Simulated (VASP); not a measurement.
# TaAl3 (I4/mmm) in VASP: further runs

Runs on TaAl3. Level: PBEsol. Tasks: single point.

Everything below comes from runs of VASP 6.6.1. Logs are shortened: lines on timing, memory, paths and dates and some standing lists are left out, and cuts for length are marked.

**1. The cell of the first run**

It takes space group I4/mmm (No. 139, tetragonal). The conventional cell has a = 3.841 Å, b = 3.841 Å, c = 8.540 Å, α = 90.00°, β = 90.00°, γ = 90.00°. Within 3.6 Å of Ta (site symmetry 4/mmm) lie 12 Al at 2.72 to 2.87 Å. Al (site symmetry 4/mmm) has 4 Ta at 2.72 Å and 8 Al at 2.87 Å within 3.6 Å. Al (site symmetry -4m2) has 8 Al at 2.72 to 2.87 Å and 4 Ta at 2.87 Å within 3.6 Å.

**2. Single point, PBEsol**

Input file INCAR:

```
  PREC = Accurate
  ENCUT = 520
  EDIFF = 1E-6
  ISMEAR = 1
  SIGMA = 0.1
  LREAL = F
  LASPH = T
  NELM = 100
  ALGO = Normal
  ISIF = 2
  LWAVE = F
  LCHARG = F
  GGA = PS
  NBANDS = 18
```

Input file KPOINTS:

```
regular mesh
0
Gamma
  8 8 8
```

Input file POSCAR:

```
TaAl3
1.0
   -1.9206000000      1.9206000000      4.2701000000
    1.9206000000     -1.9206000000      4.2701000000
    1.9206000000      1.9206000000     -4.2701000000
Ta Al
1 3
Direct
    0.5000000000      0.5000000000      0.0000000000
    0.0000000000      0.0000000000      0.0000000000
    0.7500000000      0.2500000000      0.5000000000
    0.2500000000      0.7500000000      0.5000000000
```

Potentials or basis: VASP PAW PBE potentials, release 64 (Ta_pv, Al).

Run with:

```console
$ cat potpaw_PBE.64/Ta_pv/POTCAR potpaw_PBE.64/Al/POTCAR > POTCAR
$ mpirun -np 1 vasp_std > vasp.out
```

OUTCAR:

```text
PREC = Accurate
   ENCUT = 520
   EDIFF = 1E-6
   ISMEAR = 1
   LREAL = F
   LASPH = T
   NELM = 100
   ISIF = 2
   GGA = PS

 ion  position               nearest neighbor table
   1  0.500  0.500  0.000-   2 2.72   2 2.72   2 2.72   2 2.72   4 2.87   3 2.87   4 2.87   3 2.87
                             4 2.87   4 2.87   3 2.87   3 2.87
   2  0.000  0.000  0.000-   1 2.72   1 2.72   1 2.72   1 2.72   4 2.87   3 2.87   4 2.87   4 2.87
                             3 2.87   3 2.87   4 2.87   3 2.87
   3  0.750  0.250  0.500-   4 2.72   4 2.72   4 2.72   4 2.72   2 2.87   1 2.87   2 2.87   2 2.87
                             1 2.87   1 2.87   2 2.87   1 2.87
   4  0.250  0.750  0.500-   3 2.72   3 2.72   3 2.72   3 2.72   2 2.87   1 2.87   2 2.87   1 2.87
                             2 2.87   2 2.87   1 2.87   1 2.87

  LATTYP: Found a body centered tetragonal cell.
 ALAT       =     3.8412000000
 C/A-ratio  =     2.2233156305

  Lattice vectors:

 A1 = (  -1.9206000000,   1.9206000000,   4.2701000000)
 A2 = (   1.9206000000,  -1.9206000000,   4.2701000000)
 A3 = (   1.9206000000,   1.9206000000,  -4.2701000000)

Analysis of symmetry for initial positions (statically):
=====================================================================
 Subroutine PRICEL returns:
 Original cell was already a primitive cell.

 Routine SETGRP: Setting up the symmetry group for a
 body centered tetragonal supercell.

 Subroutine GETGRP returns: Found 16 space group operations
 (whereof 16 operations were pure point group operations)
 out of a pool of 16 trial point group operations.

The static configuration has the point symmetry D_4h.

Analysis of symmetry for dynamics (positions and initial velocities):
=====================================================================
 Subroutine PRICEL returns:
 Original cell was already a primitive cell.

 Routine SETGRP: Setting up the symmetry group for a
 body centered tetragonal supercell.

 Subroutine GETGRP returns: Found 16 space group operations
 (whereof 16 operations were pure point group operations)
 out of a pool of 16 trial point group operations.

The dynamic configuration has the point symmetry D_4h.

 Subroutine INISYM returns: Found 16 space group operations
 (whereof 16 operations are pure point group operations),
 and found     1 'primitive' translations

----------------------------------------------------------------------------------------

                                     Primitive cell

  volume of cell :      63.0045

[... 91 lines left out ...]
   NELM   =    100;   NELMIN=  2; NELMDL= -5     # of ELM steps
   EDIFF  = 0.1E-05   stopping-criterion for ELM
   LREAL  =      F    real-space projection
   EDIFFG = 0.1E-04   stopping-criterion for IOM
   NSW    =      0    number of steps for IOM
   IBRION =     -1    ionic relax: 0-MD 1-quasi-New 2-CG
   NFREE  =      0    steps in history (QN), initial steepest desc. (CG)
   ISIF   =      2    stress and relaxation
   ISYM   =      2    0-nonsym 1-usesym 2-fastsym
   POTIM  = 0.5000    time-step for ionic-motion
   TEBEG  =    0.0;   TEEND  =   0.0 temperature during run
   PSTRESS=    0.0 pullay stress
   NELECT =      20.0000    total number of electrons
   NUPDOWN=      -1.0000    fix difference up-down
   EMIN   =  10.00;   EMAX   =-10.00  energy-range for DOS
   EFERMI =   0.00;   METHOD = LEGACY
   ISMEAR =     1;   SIGMA  =   0.10  broadening in eV -4-tet -1-fermi 0-gaus
   EFERMI_NEDOS =   21; number of points for ismear=-14 and -15
   IALGO  =     38    algorithm
   IMIX   =      4    mixing-type and parameters
     AMIX     =   0.40;   BMIX     =  1.00
     AMIX_MAG =   1.60;   BMIX_MAG =  1.00
  volume/ion in A,a.u.               =      15.75       106.29
  Fermi-wavevector in a.u.,A,eV,Ry     =   1.116763  2.110375 16.968625  1.247159
  Thomas-Fermi vector in A             =   2.253379
   LORBIT       =      0    0 simple, 1 ext, 2 COOP (PROOUT), +10 PAW based schemes
   GGA     = PS    functional components
   LHFCALC =     F    Hartree Fock is set to
   AEXX    =    0.0000 exact exchange contribution
   IVDW    =     0    specifies the selected vdW correction
   LEPSILON=     F    determine dielectric tensor
   LRPA    =     F    only Hartree local field effects (RPA)
 non-spin polarized calculation
 Methfessel and Paxton  Order N= 1 SIGMA  =   0.10
  energy-cutoff  :      520.00
  volume of cell :       63.00
 maximum number of plane-waves:      1719
 NGX is ok and might be reduce to    40
   NGX = 19   NGY = 19   NGZ = 19

 number of electron      20.0000000 magnetization

 Free energy of the ion-electron system (eV)
  ---------------------------------------------------
  ext. energy  EPLUGINS =         0.00000000
  ---------------------------------------------------
  free energy    TOTEN  =       -26.09714540 eV

  energy without entropy =      -26.09696753  energy(sigma->0) =      -26.09708611

 E-fermi :   8.0055     XC(G=0): -11.2046

 val. band max:        8.0053992757   @ k =  -0.3750   0.3750   0.3750
 cond. band min:       8.0176105830   @ k =  -0.3750   0.5000   0.3750
 fundamental gap:      0.0122113074
 Fermi energy:         8.0055207183

 k-point     1 :       0.0000    0.0000    0.0000
  band No.  band energies     occupation
      1     -26.2620      2.00000
      2     -26.2620      2.00000
      3     -26.0631      2.00000
      4      -2.9399      2.00000
      5       3.9647      2.00000
      6       4.9901      2.00000
[... 481 lines left out ...]
      5       0.8181      2.00000
      6       3.7697      2.00000
[... 10 lines left out ...]
     17      14.1983      0.00000
     18      15.7725      0.00000

 [... further k-points ...]
[... 5 lines left out ...]
  --------------------------------------------------------------------------------------
  -------------------------------------------------------------------------------------
  Total       -0.5023330     -0.5023330     -0.5733162      0.0000000     -0.0000000      0.0000000
  in kB      -12.7741024    -12.7741024    -14.5791745      0.0000000     -0.0000000      0.0000000
  external PRESSURE =     -13.3757931 kB  Pullay stress =       0.0000000 kB

 VOLUME and BASIS-vectors are now :
 -----------------------------------------------------------------------------
  energy-cutoff  :      520.00
  volume of cell :       63.00
      direct lattice vectors                 reciprocal lattice vectors
    -1.920600000  1.920600000  4.270100000     0.000000000  0.260335312  0.117093277
     1.920600000 -1.920600000  4.270100000     0.260335312  0.000000000  0.117093277
     1.920600000  1.920600000 -4.270100000     0.260335312  0.260335312  0.000000000

 POSITION                                       TOTAL-FORCE (eV/Angst)
 -----------------------------------------------------------------------------------
      0.00000      0.00000      4.27010         0.000000      0.000000     -0.000000
      0.00000      0.00000      0.00000         0.000000      0.000000     -0.000000
      0.00000      1.92060      2.13505        -0.000000     -0.000000      0.000000
      1.92060      0.00000      2.13505         0.000000      0.000000      0.000000
 -----------------------------------------------------------------------------------
    total drift:                               -0.000000     -0.000000      0.000000

  FREE ENERGIE OF THE ION-ELECTRON SYSTEM (eV)
  ---------------------------------------------------
  free  energy   TOTEN  =       -26.0971454019 eV

  energy  without entropy=      -26.0969675271  energy(sigma->0) =      -26.09708611
```

Run time: 71 s. Hardware: 1 thread of Intel Xeon Platinum 8259CL at 2.50GHz (Skylake/Cascade Lake), shared host; peak memory 0.27 GiB.

Results:

```yaml
Free_energy: -26.0971 eV
Pressure: -1.3 GPa
Band_gap_on_the_k_mesh: zero (band 10 reaches 8.24 eV, above the bottom of band 11 at 7.77 eV)
```

Stress tensor (GPa, compression positive):
```
-1.28  0.00  0.00
 0.00 -1.28  0.00
 0.00  0.00 -1.46
```

Caveat: the PAW data sets were made with another functional, which shifts forces and pressure a little; spin-orbit coupling is left out, which moves the levels of the heavy elements.

**3. Single point, PBEsol**

This run uses another cell than the first one, of 16.14 Å³/atom, 1.025 times its volume.

Input file INCAR:

```
  ALGO = Normal
  EDIFF = 1E-6
  ENCUT = 520
  GGA = PS
  ISIF = 2
  ISMEAR = 1
  LASPH = True
  LCHARG = False
  LREAL = False
  LWAVE = False
  NBANDS = 18
  NELM = 60
  PREC = Accurate
  SIGMA = 0.1
```

Input file KPOINTS:

```
k-points
0
Gamma
  8 8 8
```

Input file POSCAR:

```
TaAl3
1.0
   -1.9364734471      1.9364734471      4.3053916831
    1.9364734471     -1.9364734471      4.3053916831
    1.9364734471      1.9364734471     -4.3053916831
Ta Al
1 3
Direct
    0.5000000000      0.5000000000      0.0000000000
    0.0000000000      0.0000000000      0.0000000000
    0.7500000000      0.2500000000      0.5000000000
    0.2500000000      0.7500000000      0.5000000000
```

Potentials or basis: VASP PAW PBE potentials, release 64 (Ta_pv, Al).

Run with:

```console
$ cat potpaw_PBE.64/Ta_pv/POTCAR potpaw_PBE.64/Al/POTCAR > POTCAR
$ mpirun -np 1 vasp_std > vasp.out
```

OUTCAR:

```text
EDIFF = 1E-6
   ENCUT = 520
   GGA = PS
   ISIF = 2
   ISMEAR = 1
   LASPH = True
   LREAL = False
   NELM = 60
   PREC = Accurate

 ion  position               nearest neighbor table
   1  0.500  0.500  0.000-   2 2.74   2 2.74   2 2.74   2 2.74   4 2.90   3 2.90   4 2.90   3 2.90
                             4 2.90   4 2.90   3 2.90   3 2.90
   2  0.000  0.000  0.000-   1 2.74   1 2.74   1 2.74   1 2.74   4 2.90   3 2.90   4 2.90   4 2.90
                             3 2.90   3 2.90   4 2.90   3 2.90
   3  0.750  0.250  0.500-   4 2.74   4 2.74   4 2.74   4 2.74   2 2.90   1 2.90   2 2.90   2 2.90
                             1 2.90   1 2.90   2 2.90   1 2.90
   4  0.250  0.750  0.500-   3 2.74   3 2.74   3 2.74   3 2.74   2 2.90   1 2.90   2 2.90   1 2.90
                             2 2.90   2 2.90   1 2.90   1 2.90

  LATTYP: Found a body centered tetragonal cell.
 ALAT       =     3.8729468942
 C/A-ratio  =     2.2233156306

  Lattice vectors:

 A1 = (  -1.9364734471,   1.9364734471,   4.3053916831)
 A2 = (   1.9364734471,  -1.9364734471,   4.3053916831)
 A3 = (   1.9364734471,   1.9364734471,  -4.3053916831)

[... 174 lines left out ...]
  ---------------------------------------------------
  free energy    TOTEN  =       -26.06836381 eV

  energy without entropy =      -26.06821962  energy(sigma->0) =      -26.06831575

 E-fermi :   7.7731     XC(G=0): -11.1020

 val. band max:        7.7276438249   @ k =   0.5000   0.5000   0.5000
 cond. band min:       7.7742358656   @ k =  -0.3750   0.3750   0.3750
 fundamental gap:      0.0465920407
 Fermi energy:         7.7731151270

 k-point     1 :       0.0000    0.0000    0.0000
  band No.  band energies     occupation
      1     -26.5664      2.00000
      2     -26.5664      2.00000
      3     -26.3668      2.00000
      4      -3.0307      2.00000
      5       3.7788      2.00000
      6       4.7942      2.00000
[... 481 lines left out ...]
      5       0.6736      2.00000
      6       3.5757      2.00000
[... 10 lines left out ...]
     17      13.7892      0.00000
     18      15.3562      0.00000

 [... further k-points ...]
[... 5 lines left out ...]
  --------------------------------------------------------------------------------------
  -------------------------------------------------------------------------------------
  Total       -1.7937048     -1.7937048     -1.8218196      0.0000000      0.0000000     -0.0000000
  in kB      -44.5005941    -44.5005941    -45.1981017      0.0000000      0.0000000     -0.0000000
  external PRESSURE =     -44.7330967 kB  Pullay stress =       0.0000000 kB

 VOLUME and BASIS-vectors are now :
 -----------------------------------------------------------------------------
  energy-cutoff  :      520.00
  volume of cell :       64.58
      direct lattice vectors                 reciprocal lattice vectors
    -1.936473447  1.936473447  4.305391683     0.000000000  0.258201320  0.116133452
     1.936473447 -1.936473447  4.305391683     0.258201320  0.000000000  0.116133452
     1.936473447  1.936473447 -4.305391683     0.258201320  0.258201320  0.000000000

 POSITION                                       TOTAL-FORCE (eV/Angst)
 -----------------------------------------------------------------------------------
      0.00000      0.00000      4.30539        -0.000000      0.000000      0.000000
      0.00000      0.00000      0.00000        -0.000000      0.000000      0.000000
      0.00000      1.93647      2.15270         0.000000      0.000000     -0.000000
      1.93647      0.00000      2.15270         0.000000     -0.000000      0.000000
 -----------------------------------------------------------------------------------
    total drift:                               -0.000000     -0.000000      0.000000

  FREE ENERGIE OF THE ION-ELECTRON SYSTEM (eV)
  ---------------------------------------------------
  free  energy   TOTEN  =       -26.0683638105 eV

  energy  without entropy=      -26.0682196231  energy(sigma->0) =      -26.06831575
```

OSZICAR:

```text
N       E                     dE             d eps       ncg     rms          rms(c)
DAV:   1     0.816511943582E+02    0.81651E+02   -0.92555E+03  2132   0.957E+02
DAV:   2    -0.242393048003E+02   -0.10589E+03   -0.10318E+03  2672   0.228E+02
DAV:   3    -0.268216576860E+02   -0.25824E+01   -0.25348E+01  2780   0.318E+01
DAV:   4    -0.268489791546E+02   -0.27321E-01   -0.27250E-01  2580   0.351E+00
DAV:   5    -0.268494470595E+02   -0.46790E-03   -0.46788E-03  2668   0.479E-01    0.139E+01
DAV:   6    -0.261897652992E+02    0.65968E+00   -0.23008E+00  2388   0.883E+00    0.600E+00
DAV:   7    -0.260961742123E+02    0.93591E-01   -0.18241E-01  2364   0.219E+00    0.291E+00
DAV:   8    -0.260689762084E+02    0.27198E-01   -0.33547E-02  2612   0.123E+00    0.334E-01
DAV:   9    -0.260684035694E+02    0.57264E-03   -0.12789E-03  2656   0.222E-01    0.132E-01
DAV:  10    -0.260683695622E+02    0.34007E-04   -0.17682E-04  2432   0.924E-02    0.298E-02
DAV:  11    -0.260683646204E+02    0.49418E-05   -0.20791E-05  2410   0.359E-02    0.585E-03
DAV:  12    -0.260683638105E+02    0.80983E-06   -0.24913E-06  1936   0.850E-03
   1 F= -.26068364E+02 E0= -.26068316E+02  d E =-.144187E-03
```

Wall time 1.7 min (1 thread of Intel Xeon Platinum 8259CL at 2.50GHz (Skylake/Cascade Lake), shared host); peak memory 0.27 GiB.

Results:

```
Free energy            : -26.0684 eV
Pressure               : -4.5 GPa
Band gap on the k mesh : zero (band 10 reaches 7.99 eV, above the bottom of band 11 at 7.51 eV)
```

Caveat: the PAW data sets were made with another functional, which shifts forces and pressure a little; spin-orbit coupling is left out, which moves the levels of the heavy elements.

**4. Single point, PBEsol**

This run uses another cell than the first one, of 16.54 Å³/atom, 1.050 times its volume.

Input file INCAR:

```
PREC = Accurate ; ENCUT = 520
EDIFF = 1E-7 ; ISMEAR = 1
SIGMA = 0.1 ; LREAL = False
LASPH = True ; NELM = 100
ALGO = Normal ; ISIF = 2
LWAVE = False ; LCHARG = False
GGA = PS ; NBANDS = 18
```

Input file KPOINTS:

```
regular mesh
0
Gamma
  8 8 8
```

Input file POSCAR:

```
TaAl3
1.0
   -1.9520908429      1.9520908429      4.3401140832
    1.9520908429     -1.9520908429      4.3401140832
    1.9520908429      1.9520908429     -4.3401140832
Ta Al
1 3
Direct
    0.5000000000      0.5000000000      0.0000000000
    0.0000000000      0.0000000000      0.0000000000
    0.7500000000      0.2500000000      0.5000000000
    0.2500000000      0.7500000000      0.5000000000
```

Run with:

```console
$ cat potpaw_PBE.64/Ta_pv/POTCAR potpaw_PBE.64/Al/POTCAR > POTCAR
$ mpirun -np 1 vasp_std > vasp.out
```

Run time: 98 s. Hardware: 1 thread of Intel Xeon Platinum 8259CL at 2.50GHz (Skylake/Cascade Lake), shared host; peak memory 0.27 GiB.

Results (log left out):

| Quantity | Value |
| --- | --- |
| Free energy | -26.0107 eV |
| Pressure | -7.2 GPa |
| Band gap on the k mesh | zero (band 10 reaches 7.76 eV, above the bottom of band 11 at 7.27 eV) |

Levels at points of the mesh, in eV from the Fermi level:
```tsv
k point	band 7	band 8	band 9	band 10	band 11	band 12	band 13	band 14
(0.00, 0.00, 0.00)	-2.73	-2.16	-2.16	0.12	1.19	1.19	1.46	1.93
(0.50, 0.00, 0.00)	-3.32	-2.19	-1.28	-0.33	1.43	1.55	2.44	2.91
(0.50, 0.50, 0.00)	-4.05	-3.38	-3.04	-2.06	0.95	1.90	2.33	2.55
(0.50, 0.50, 0.50)	-1.38	-1.38	-1.26	-0.03	-0.03	0.30	2.77	5.07
```

Caveat: the PAW data sets were made with another functional, which shifts forces and pressure a little; spin-orbit coupling is left out, which moves the levels of the heavy elements.

[end of part 1 of 2]
